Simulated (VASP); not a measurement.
# ZrTi2 (P6/mmm) in VASP: notebook

The runs below take ZrTi2 through single point, with r2SCAN.

All numbers are computed with VASP 6.6.1; they aren't measurements. Logs are shortened: lines on timing, memory, paths and dates and some standing lists are left out, and cuts for length are marked.

### 1 The cell of the first run

It takes space group P6/mmm (No. 191, hexagonal). The conventional cell has a = 4.740 Å, b = 4.740 Å, c = 3.013 Å, α = 90.00°, β = 90.00°, γ = 120.00°. Within 4.0 Å of Zr (site symmetry 6/mmm) lie 2 Zr at 3.01 Å and 12 Ti at 3.12 Å. Ti (site symmetry -6m2) has 5 Ti at 2.74 to 3.01 Å and 6 Zr at 3.12 Å within 3.6 Å.

### 2 Single point, r2SCAN

Contents of POSCAR:

```
ZrTi2
1.0
    4.7401058296      0.0000000000      0.0000000000
   -2.3700579314      4.1050529902      0.0000000000
    0.0000000000      0.0000000000      3.0134283125
Zr Ti
1 2
Direct
    0.0000000000      0.0000000000      0.0000000000
    0.6666666667      0.3333333333      0.5000000000
    0.3333333333      0.6666666667      0.5000000000
```

Contents of INCAR.step1:

```
PREC     = Accurate       # precision mode
ENCUT    = 520            # plane-wave cutoff, eV
ISMEAR   = 1              # smearing method
SIGMA    = 0.05           # smearing width, eV
LREAL    = False          # projectors in reciprocal space
LASPH    = True           # aspherical terms in the spheres
NELM     = 60             # most SCF steps
NBANDS   = 25             # bands
GGA      = PE             # functional
ALGO     = Normal         # electronic algorithm
EDIFF    = 1E-4           # SCF threshold, eV
LWAVE    = True           # write WAVECAR
LCHARG   = False          # write CHGCAR
```

Contents of INCAR.step2:

```
PREC     = Accurate       # precision mode
ENCUT    = 520            # plane-wave cutoff, eV
EDIFF    = 1E-6           # SCF threshold, eV
ISMEAR   = 1              # smearing method
SIGMA    = 0.05           # smearing width, eV
LREAL    = False          # projectors in reciprocal space
LASPH    = True           # aspherical terms in the spheres
NELM     = 60             # most SCF steps
ALGO     = Normal         # electronic algorithm
ISIF     = 2              # what is computed and relaxed
LWAVE    = False          # write WAVECAR
LCHARG   = True           # write CHGCAR
METAGGA  = R2SCAN         # meta-GGA
LMIXTAU  = True         
LELF     = True           # ELF
LVHAR    = True         
NBANDS   = 25             # bands
ISTART   = 1
```

Contents of KPOINTS:

```
Automatic mesh
0
Gamma
  7 7 10
```

Potentials or basis: VASP PAW PBE potentials, release 64 (Zr_sv, Ti_sv).

Command:

```bash
$ cat potpaw_PBE.64/Zr_sv/POTCAR potpaw_PBE.64/Ti_sv/POTCAR > POTCAR
$ cp INCAR.step1 INCAR
$ mpirun -np 1 vasp_std > vasp.out
$ cp INCAR.step2 INCAR
$ mpirun -np 1 vasp_std > vasp.out
```

OUTCAR:

```text
PREC = Accurate
   ENCUT = 520
   EDIFF = 1E-6
   ISMEAR = 1
   LREAL = False
   LASPH = True
   NELM = 60
   ISIF = 2
   METAGGA = R2SCAN
   ISTART = 1

 ion  position               nearest neighbor table
   1  0.000  0.000  0.000-   2 3.12   2 3.12   3 3.12   3 3.12   2 3.12   2 3.12   3 3.12   3 3.12
                             2 3.12   3 3.12   2 3.12   3 3.12
   2  0.667  0.333  0.500-   3 2.74   3 2.74   3 2.74   1 3.12   1 3.12   1 3.12   1 3.12   1 3.12
                             1 3.12
   3  0.333  0.667  0.500-   2 2.74   2 2.74   2 2.74   1 3.12   1 3.12   1 3.12   1 3.12   1 3.12
                             1 3.12

  LATTYP: Found a hexagonal cell.
 ALAT       =     4.7401058296
 C/A-ratio  =     0.6357301758

  Lattice vectors:

 A1 = (   4.7401058296,   0.0000000000,   0.0000000000)
 A2 = (  -2.3700579314,   4.1050529902,   0.0000000000)
 A3 = (   0.0000000000,   0.0000000000,   3.0134283125)

Analysis of symmetry for initial positions (statically):
=====================================================================
 Subroutine PRICEL returns:
 Original cell was already a primitive cell.

 Routine SETGRP: Setting up the symmetry group for a
 hexagonal supercell.

 Subroutine GETGRP returns: Found 24 space group operations
 (whereof 24 operations were pure point group operations)
 out of a pool of 24 trial point group operations.

The static configuration has the point symmetry D_6h.

Analysis of symmetry for dynamics (positions and initial velocities):
=====================================================================
 Subroutine PRICEL returns:
 Original cell was already a primitive cell.

 Routine SETGRP: Setting up the symmetry group for a
 hexagonal supercell.

 Subroutine GETGRP returns: Found 24 space group operations
 (whereof 24 operations were pure point group operations)
 out of a pool of 24 trial point group operations.

The dynamic configuration has the point symmetry D_6h.

 Subroutine INISYM returns: Found 24 space group operations
 (whereof 24 operations are pure point group operations),
 and found     1 'primitive' translations

----------------------------------------------------------------------------------------

                                     Primitive cell

  volume of cell :      58.6365

  direct lattice vectors                    reciprocal lattice vectors
     4.740105830  0.000000000  0.000000000     0.210965754  0.121801365  0.000000000
    -2.370057931  4.105052990  0.000000000     0.000000000  0.243602215  0.000000000
     0.000000000  0.000000000  3.013428312     0.000000000  0.000000000  0.331847947

  length of vectors
     4.740105830  4.740109139  3.013428312     0.243602385  0.243602215  0.331847947

  position of ions in fractional coordinates (direct lattice)
     0.000000000  0.000000000  0.000000000
     0.666666667  0.333333333  0.500000000
     0.333333333  0.666666667  0.500000000

  ion indices of the primitive-cell ions
   primitive index   ion index
                 1           1
                 2           2
                 3           3

----------------------------------------------------------------------------------------

 KPOINTS: Automatic mesh

Automatic generation of k-mesh.
 Grid dimensions read from file:
 generate k-points for:    7    7   10

 Generating k-lattice:

  Cartesian coordinates                     Fractional coordinates (reciprocal lattice)
     0.030137965  0.017400195  0.000000000     0.142857143  0.000000000  0.000000000
     0.000000000  0.034800316  0.000000000     0.000000000  0.142857143  0.000000000
     0.000000000  0.000000000  0.033184795     0.000000000  0.000000000  0.100000000

  Length of vectors
     0.034800341  0.034800316  0.033184795

  Shift w.r.t. Gamma in fractional coordinates (k-lattice)
     0.000000000  0.000000000  0.000000000

 Subroutine IBZKPT returns following result:
 ===========================================

 Found     48 irreducible k-points:

 Following reciprocal coordinates:
            Coordinates               Weight
  0.000000  0.000000  0.000000      1.000000
  0.142857  0.000000  0.000000      6.000000
  0.285714 -0.000000  0.000000      6.000000
  0.428571 -0.000000  0.000000      6.000000
  0.142857  0.142857  0.000000      6.000000
  0.285714  0.142857  0.000000     12.000000
[... 16 lines left out ...]
  0.428571  0.142857  0.200000     12.000000
  0.285714  0.285714  0.200000     12.000000
 [... further k-points ...]
   k-points           NKPTS =     48   k-points in BZ     NKDIM =     48   number of bands    NBANDS=     25
   number of dos      NEDOS =    301   number of ions     NIONS =      3
   total plane-waves  NPLWV =  31104
   dimension x,y,z NGX =    36 NGY =   36 NGZ =   24
   dimension x,y,z NGXF=    72 NGYF=   72 NGZF=   48
   ions per type =               1   2
   NGX,Y,Z   is equivalent  to a cutoff of  12.63, 12.63, 13.24 a.u.
   NGXF,Y,Z  is equivalent  to a cutoff of  25.25, 25.25, 26.48 a.u.
 SYSTEM =  unknown system
   PREC   = accura    normal or accurate (medium, high low for compatibility)
   ISTART =      1    job   : 0-new  1-cont  2-samecut
   ICHARG =      0    charge: 1-file 2-atom 10-const
   ISPIN  =      1    spin polarized calculation?
   LNONCOLLINEAR =      F non collinear calculations
   LSORBIT =      F    spin-orbit coupling
   LASPH  =      T    aspherical Exc in radial PAW
   ENCUT  =  520.0 eV  38.22 Ry    6.18 a.u.   8.81  8.81  5.60*2*pi/ulx,y,z
   NELM   =     60;   NELMIN=  2; NELMDL=  0     # of ELM steps
   EDIFF  = 0.1E-05   stopping-criterion for ELM
   LREAL  =      F    real-space projection
   EDIFFG = 0.1E-04   stopping-criterion for IOM
   NSW    =      0    number of steps for IOM
   IBRION =     -1    ionic relax: 0-MD 1-quasi-New 2-CG
   NFREE  =      0    steps in history (QN), initial steepest desc. (CG)
   ISIF   =      2    stress and relaxation
   ISYM   =      2    0-nonsym 1-usesym 2-fastsym
   POTIM  = 0.5000    time-step for ionic-motion
   TEBEG  =    0.0;   TEEND  =   0.0 temperature during run
   PSTRESS=    0.0 pullay stress
   NELECT =      36.0000    total number of electrons
   NUPDOWN=      -1.0000    fix difference up-down
   EMIN   =  10.00;   EMAX   =-10.00  energy-range for DOS
   EFERMI =   0.00;   METHOD = LEGACY
   ISMEAR =     1;   SIGMA  =   0.05  broadening in eV -4-tet -1-fermi 0-gaus
   EFERMI_NEDOS =   21; number of points for ismear=-14 and -15
   IALGO  =     38    algorithm
   IMIX   =      4    mixing-type and parameters
     AMIX     =   0.40;   BMIX     =  1.00
     AMIX_MAG =   1.60;   BMIX_MAG =  1.00
  volume/ion in A,a.u.               =      19.55       131.90
  Fermi-wavevector in a.u.,A,eV,Ry     =   1.391404  2.629371 26.340931  1.936004
  Thomas-Fermi vector in A             =   2.515246
   LORBIT       =      0    0 simple, 1 ext, 2 COOP (PROOUT), +10 PAW based schemes
   METAGGA = R2SCAN    functional components
   LHFCALC =     F    Hartree Fock is set to
   AEXX    =    0.0000 exact exchange contribution
   IVDW    =     0    specifies the selected vdW correction
   LEPSILON=     F    determine dielectric tensor
   LRPA    =     F    only Hartree local field effects (RPA)
 non-spin polarized calculation
 Methfessel and Paxton  Order N= 1 SIGMA  =   0.05
  energy-cutoff  :      520.00
  volume of cell :       58.64
 maximum number of plane-waves:      1619
 NGX is ok and might be reduce to    36
   NGX = 17   NGY = 17   NGZ = 11

 number of electron      36.0000003 magnetization

 Free energy of the ion-electron system (eV)
  ---------------------------------------------------
  ext. energy  EPLUGINS =         0.00000000
  ---------------------------------------------------
  free energy    TOTEN  =       -48.57077345 eV

  energy without entropy =      -48.56932931  energy(sigma->0) =      -48.57029207

 E-fermi :   8.4854     XC(G=0): -12.1604

 val. band max:        8.4740179477   @ k =   0.0000   0.0000   0.0000
 cond. band min:       8.4960510304   @ k =   0.2857   0.1429   0.0000
 fundamental gap:      0.0220330826
 Fermi energy:         8.4853966919

 k-point     1 :       0.0000    0.0000    0.0000
  band No.  band energies     occupation
      1     -50.7066      2.00000
      2     -50.5817      2.00000
      3     -41.8351      2.00000
      4     -26.0698      2.00000
      5     -26.0698      2.00000
      6     -25.7779      2.00000
[... 17 lines left out ...]
     24      10.1356      0.00000
     25      10.6069      0.00000

 k-point     2 :       0.1429    0.0000    0.0000
  band No.  band energies     occupation
      1     -50.7011      2.00000
      2     -50.5872      2.00000
      3     -41.8352      2.00000
      4     -26.0793      2.00000
      5     -26.0573      2.00000
      6     -25.7736      2.00000
[... 17 lines left out ...]
     24      10.1949      0.00000
     25      10.8873      0.00000

 k-point     3 :       0.2857   -0.0000    0.0000
  band No.  band energies     occupation
      1     -50.6863      2.00000
      2     -50.6020      2.00000
      3     -41.8356      2.00000
      4     -26.0991      2.00000
      5     -26.0220      2.00000
      6     -25.7622      2.00000
[... 17 lines left out ...]
     24      10.7232      0.00000
     25      11.1453      0.00000

 k-point     4 :       0.4286   -0.0000    0.0000
  band No.  band energies     occupation
      1     -50.6688      2.00000
      2     -50.6197      2.00000
      3     -41.8359      2.00000
      4     -26.1139      2.00000
      5     -25.9814      2.00000
      6     -25.7565      2.00000
[... 17 lines left out ...]
     24      10.7718      0.00000
     25      11.3823      0.00000

 k-point     5 :       0.1429    0.1429    0.0000
  band No.  band energies     occupation
      1     -50.6909      2.00000
      2     -50.5974      2.00000
      3     -41.8355      2.00000
      4     -26.0946      2.00000
      5     -26.0314      2.00000
      6     -25.7658      2.00000
[... 17 lines left out ...]
     24      10.5568      0.00000
     25      11.1243      0.00000

 k-point     6 :       0.2857    0.1429    0.0000
  band No.  band energies     occupation
      1     -50.6736      2.00000
      2     -50.6148      2.00000
      3     -41.8358      2.00000
      4     -26.1125      2.00000
      5     -25.9843      2.00000
      6     -25.7577      2.00000
[... 17 lines left out ...]
     24      10.8838      0.00000
     25      11.1153      0.00000
[... 393 lines left out ...]
 k-point    21 :       0.1429    0.1429    0.2000
  band No.  band energies     occupation
      1     -50.6811      2.00000
      2     -50.5883      2.00000
      3     -41.8013      2.00000
      4     -26.0816      2.00000
      5     -26.0184      2.00000
      6     -25.8609      2.00000
[... 17 lines left out ...]
     24      10.5449      0.00000
     25      11.2063      0.00000

 k-point    22 :       0.2857    0.1429    0.2000
  band No.  band energies     occupation
      1     -50.6639      2.00000
      2     -50.6055      2.00000
      3     -41.8014      2.00000
      4     -26.0998      2.00000
      5     -25.9721      2.00000
      6     -25.8470      2.00000
[... 17 lines left out ...]
     24      10.7844      0.00000
     25      11.1079      0.00000

 k-point    23 :       0.4286    0.1429    0.2000
  band No.  band energies     occupation
      1     -50.6513      2.00000
      2     -50.6182      2.00000
      3     -41.8015      2.00000
      4     -26.1074      2.00000
      5     -25.9414      2.00000
      6     -25.8372      2.00000
[... 17 lines left out ...]
     24      11.0346      0.00000
     25      11.1162      0.00000

 k-point    24 :       0.2857    0.2857    0.2000
  band No.  band energies     occupation
      1     -50.6462      2.00000
      2     -50.6233      2.00000
      3     -41.8015      2.00000
      4     -26.1132      2.00000
      5     -25.9082      2.00000
      6     -25.8343      2.00000
[... 17 lines left out ...]
     24      11.1114      0.00000
     25      11.1788      0.00000

 [... further k-points ...]
[... 5 lines left out ...]
  --------------------------------------------------------------------------------------
  -------------------------------------------------------------------------------------
  Total       -0.3999128     -0.3999130     -0.2778311      0.0000005     -0.0000000     -0.0000000
  in kB      -10.9271823    -10.9271872     -7.5914328      0.0000134     -0.0000000     -0.0000000
  external PRESSURE =      -9.8152674 kB  Pullay stress =       0.0000000 kB

 VOLUME and BASIS-vectors are now :
 -----------------------------------------------------------------------------
  energy-cutoff  :      520.00
  volume of cell :       58.64
      direct lattice vectors                 reciprocal lattice vectors
     4.740105830  0.000000000  0.000000000     0.210965754  0.121801365  0.000000000
    -2.370057931  4.105052990  0.000000000     0.000000000  0.243602215  0.000000000
     0.000000000  0.000000000  3.013428312     0.000000000  0.000000000  0.331847947

 POSITION                                       TOTAL-FORCE (eV/Angst)
 -----------------------------------------------------------------------------------
      0.00000      0.00000      0.00000        -0.000000      0.000000     -0.000000
      2.37005      1.36835      1.50671        -0.000000      0.000000     -0.000000
     -0.00000      2.73670      1.50671         0.000000     -0.000000      0.000000
 -----------------------------------------------------------------------------------
    total drift:                                0.000000      0.000000     -0.000000

  FREE ENERGIE OF THE ION-ELECTRON SYSTEM (eV)
  ---------------------------------------------------
  free  energy   TOTEN  =       -48.5707734495 eV

  energy  without entropy=      -48.5693293139  energy(sigma->0) =      -48.57029207
```

Run time: 3.7 min. Hardware: 1 thread of Intel Xeon 6975P-C, shared host; peak memory 0.22 GiB.

Results:

- Free energy: -48.5708 eV
- Pressure: -1.0 GPa
- Band gap on the k mesh: zero (bands 18 and 19 overlap by 0.26 eV)

Caveat: the PAW data sets were made with another functional, which shifts forces and pressure a little.

### 3 Single point, r2SCAN

This run uses another cell than the first one, of 20.13 Å³/atom.

Contents of POSCAR:

```
ZrTi2
1.0
    4.7865804190      0.0000000000      0.0000000000
   -2.3932952753      4.1453011744      0.0000000000
    0.0000000000      0.0000000000      3.0429736114
Zr Ti
1 2
Direct
    0.0000000000      0.0000000000      0.0000000000
    0.6666666667      0.3333333333      0.5000000000
    0.3333333333      0.6666666667      0.5000000000
```

Contents of INCAR.step1:

```
  PREC = Accurate
  ENCUT = 520
  ISMEAR = 1
  SIGMA = 0.05
  LREAL = False
  LASPH = True
  NELM = 60
  NBANDS = 25
  GGA = PE
  ALGO = Normal
  EDIFF = 1E-4
  LWAVE = True
  LCHARG = False
```

Contents of INCAR.step2:

```
  PREC = Accurate
  ENCUT = 520
  EDIFF = 1E-6
  ISMEAR = 1
  SIGMA = 0.05
  LREAL = False
  LASPH = True
  NELM = 60
  ALGO = Normal
  ISIF = 2
  LWAVE = False
  LCHARG = True
  METAGGA = R2SCAN
  LMIXTAU = True
  LELF = True
  LVHAR = True
  NBANDS = 25
  ISTART = 1
```

Contents of KPOINTS:

```
regular mesh
0
Gamma
  7 7 10
```

Potentials or basis: VASP PAW PBE potentials, release 64 (Zr_sv, Ti_sv).

Command:

```bash
$ cat potpaw_PBE.64/Zr_sv/POTCAR potpaw_PBE.64/Ti_sv/POTCAR > POTCAR
$ cp INCAR.step1 INCAR
$ mpirun -np 1 vasp_std > vasp.out
$ cp INCAR.step2 INCAR
$ mpirun -np 1 vasp_std > vasp.out
```

It took 3.3 min on 1 thread of Intel Xeon 6975P-C, shared host; peak memory 0.22 GiB.

The run converged. Its results:

| Quantity | Value |
| --- | --- |
| Free energy | -48.5446 eV |
| Pressure | -3.9 GPa |
| Band gap on the k mesh | zero (bands 18 and 19 overlap by 0.25 eV) |

Stress tensor (GPa, compression positive):
```
-3.96  0.00  0.00
 0.00 -3.96  0.00
 0.00  0.00 -3.81
```

Levels at points of the mesh, in eV from the Fermi level:
| k point | band 16 | band 17 | band 18 | band 19 | band 20 | band 21 |
| --- | --- | --- | --- | --- | --- | --- |
| (0.00, 0.00, 0.00) | -1.04 | -0.45 | -0.45 | -0.01 | 0.99 | 1.46 |
| (0.00, 0.00, 0.50) | -2.09 | -2.05 | -2.05 | 1.04 | 1.04 | 1.25 |

Caveat: the PAW data sets were made with another functional, which shifts forces and pressure a little.

### 4 Single point, r2SCAN

This run uses another cell than the first one, of 20.71 Å³/atom.

Contents of POSCAR:

```
ZrTi2
1.0
    4.8321696430      0.0000000000      0.0000000000
   -2.4160899355      4.1847826094      0.0000000000
    0.0000000000      0.0000000000      3.0719560568
Zr Ti
1 2
Direct
    0.0000000000      0.0000000000      0.0000000000
    0.6666666667      0.3333333333      0.5000000000
    0.3333333333      0.6666666667      0.5000000000
```

Contents of INCAR.step1:

```
PREC = Accurate
ENCUT = 520
ISMEAR = 1
SIGMA = 0.05
LREAL = F
LASPH = T
NELM = 100
NBANDS = 25
GGA = PE
ALGO = Normal
EDIFF = 1E-4
LWAVE = T
LCHARG = F
```

Contents of INCAR.step2:

```
PREC = Accurate
ENCUT = 520
EDIFF = 1E-7
ISMEAR = 1
SIGMA = 0.05
LREAL = F
LASPH = T
NELM = 100
ALGO = Normal
ISIF = 2
LWAVE = F
LCHARG = T
METAGGA = R2SCAN
LMIXTAU = T
LELF = T
LVHAR = T
NBANDS = 25
ISTART = 1
```

KPOINTS is that of step 3.

Command:

```bash
$ cat potpaw_PBE.64/Zr_sv/POTCAR potpaw_PBE.64/Ti_sv/POTCAR > POTCAR
$ cp INCAR.step1 INCAR
$ mpirun -np 1 vasp_std > vasp.out
$ cp INCAR.step2 INCAR
$ mpirun -np 1 vasp_std > vasp.out
```

It took 4.5 min on 1 thread of Intel Xeon 6975P-C, shared host; peak memory 0.23 GiB.

The run converged. Its results:

- Free energy: -48.4890 eV
- Pressure: -6.4 GPa
- Band gap on the k mesh: zero (bands 18 and 19 overlap by 0.26 eV)

Levels at points of the mesh, in eV from the Fermi level:
| k point | band 15 | band 16 | band 17 | band 18 | band 19 | band 20 | band 21 | band 22 |
| --- | --- | --- | --- | --- | --- | --- | --- | --- |
| (0.00, 0.00, 0.00) | -1.01 | -1.01 | -0.45 | -0.45 | -0.01 | 0.97 | 1.42 | 1.42 |
| (0.00, 0.00, 0.50) | -2.01 | -2.01 | -1.95 | -1.95 | 1.01 | 1.01 | 1.21 | 1.21 |

Caveat: the PAW data sets were made with another functional, which shifts forces and pressure a little.

### 5 Summary

```csv
cell,gap on the mesh (eV),pressure (GPa)
"a = 4.740, b = 4.740, c = 3.013 Å, angles 90.0, 90.0, 120.0°, 3 atoms",none,-1.0
"a = 4.787, b = 4.787, c = 3.043 Å, angles 90.0, 90.0, 120.0°, 3 atoms",none,-3.9
"a = 4.832, b = 4.832, c = 3.072 Å, angles 90.0, 90.0, 120.0°, 3 atoms",none,-6.4
```

Alike in all rows: task single point; level r2SCAN; potentials or basis VASP PAW PBE potentials, release 64 (Zr_sv, Ti_sv); no spin polarisation; k mesh 7 × 7 × 10; cutoff (eV) 520; smearing methfessel-paxton 0.05 eV.

Caveats: the PAW data sets were made with another functional, which shifts forces and pressure a little.

Absolute energies hang on the potentials; compare differences alone.
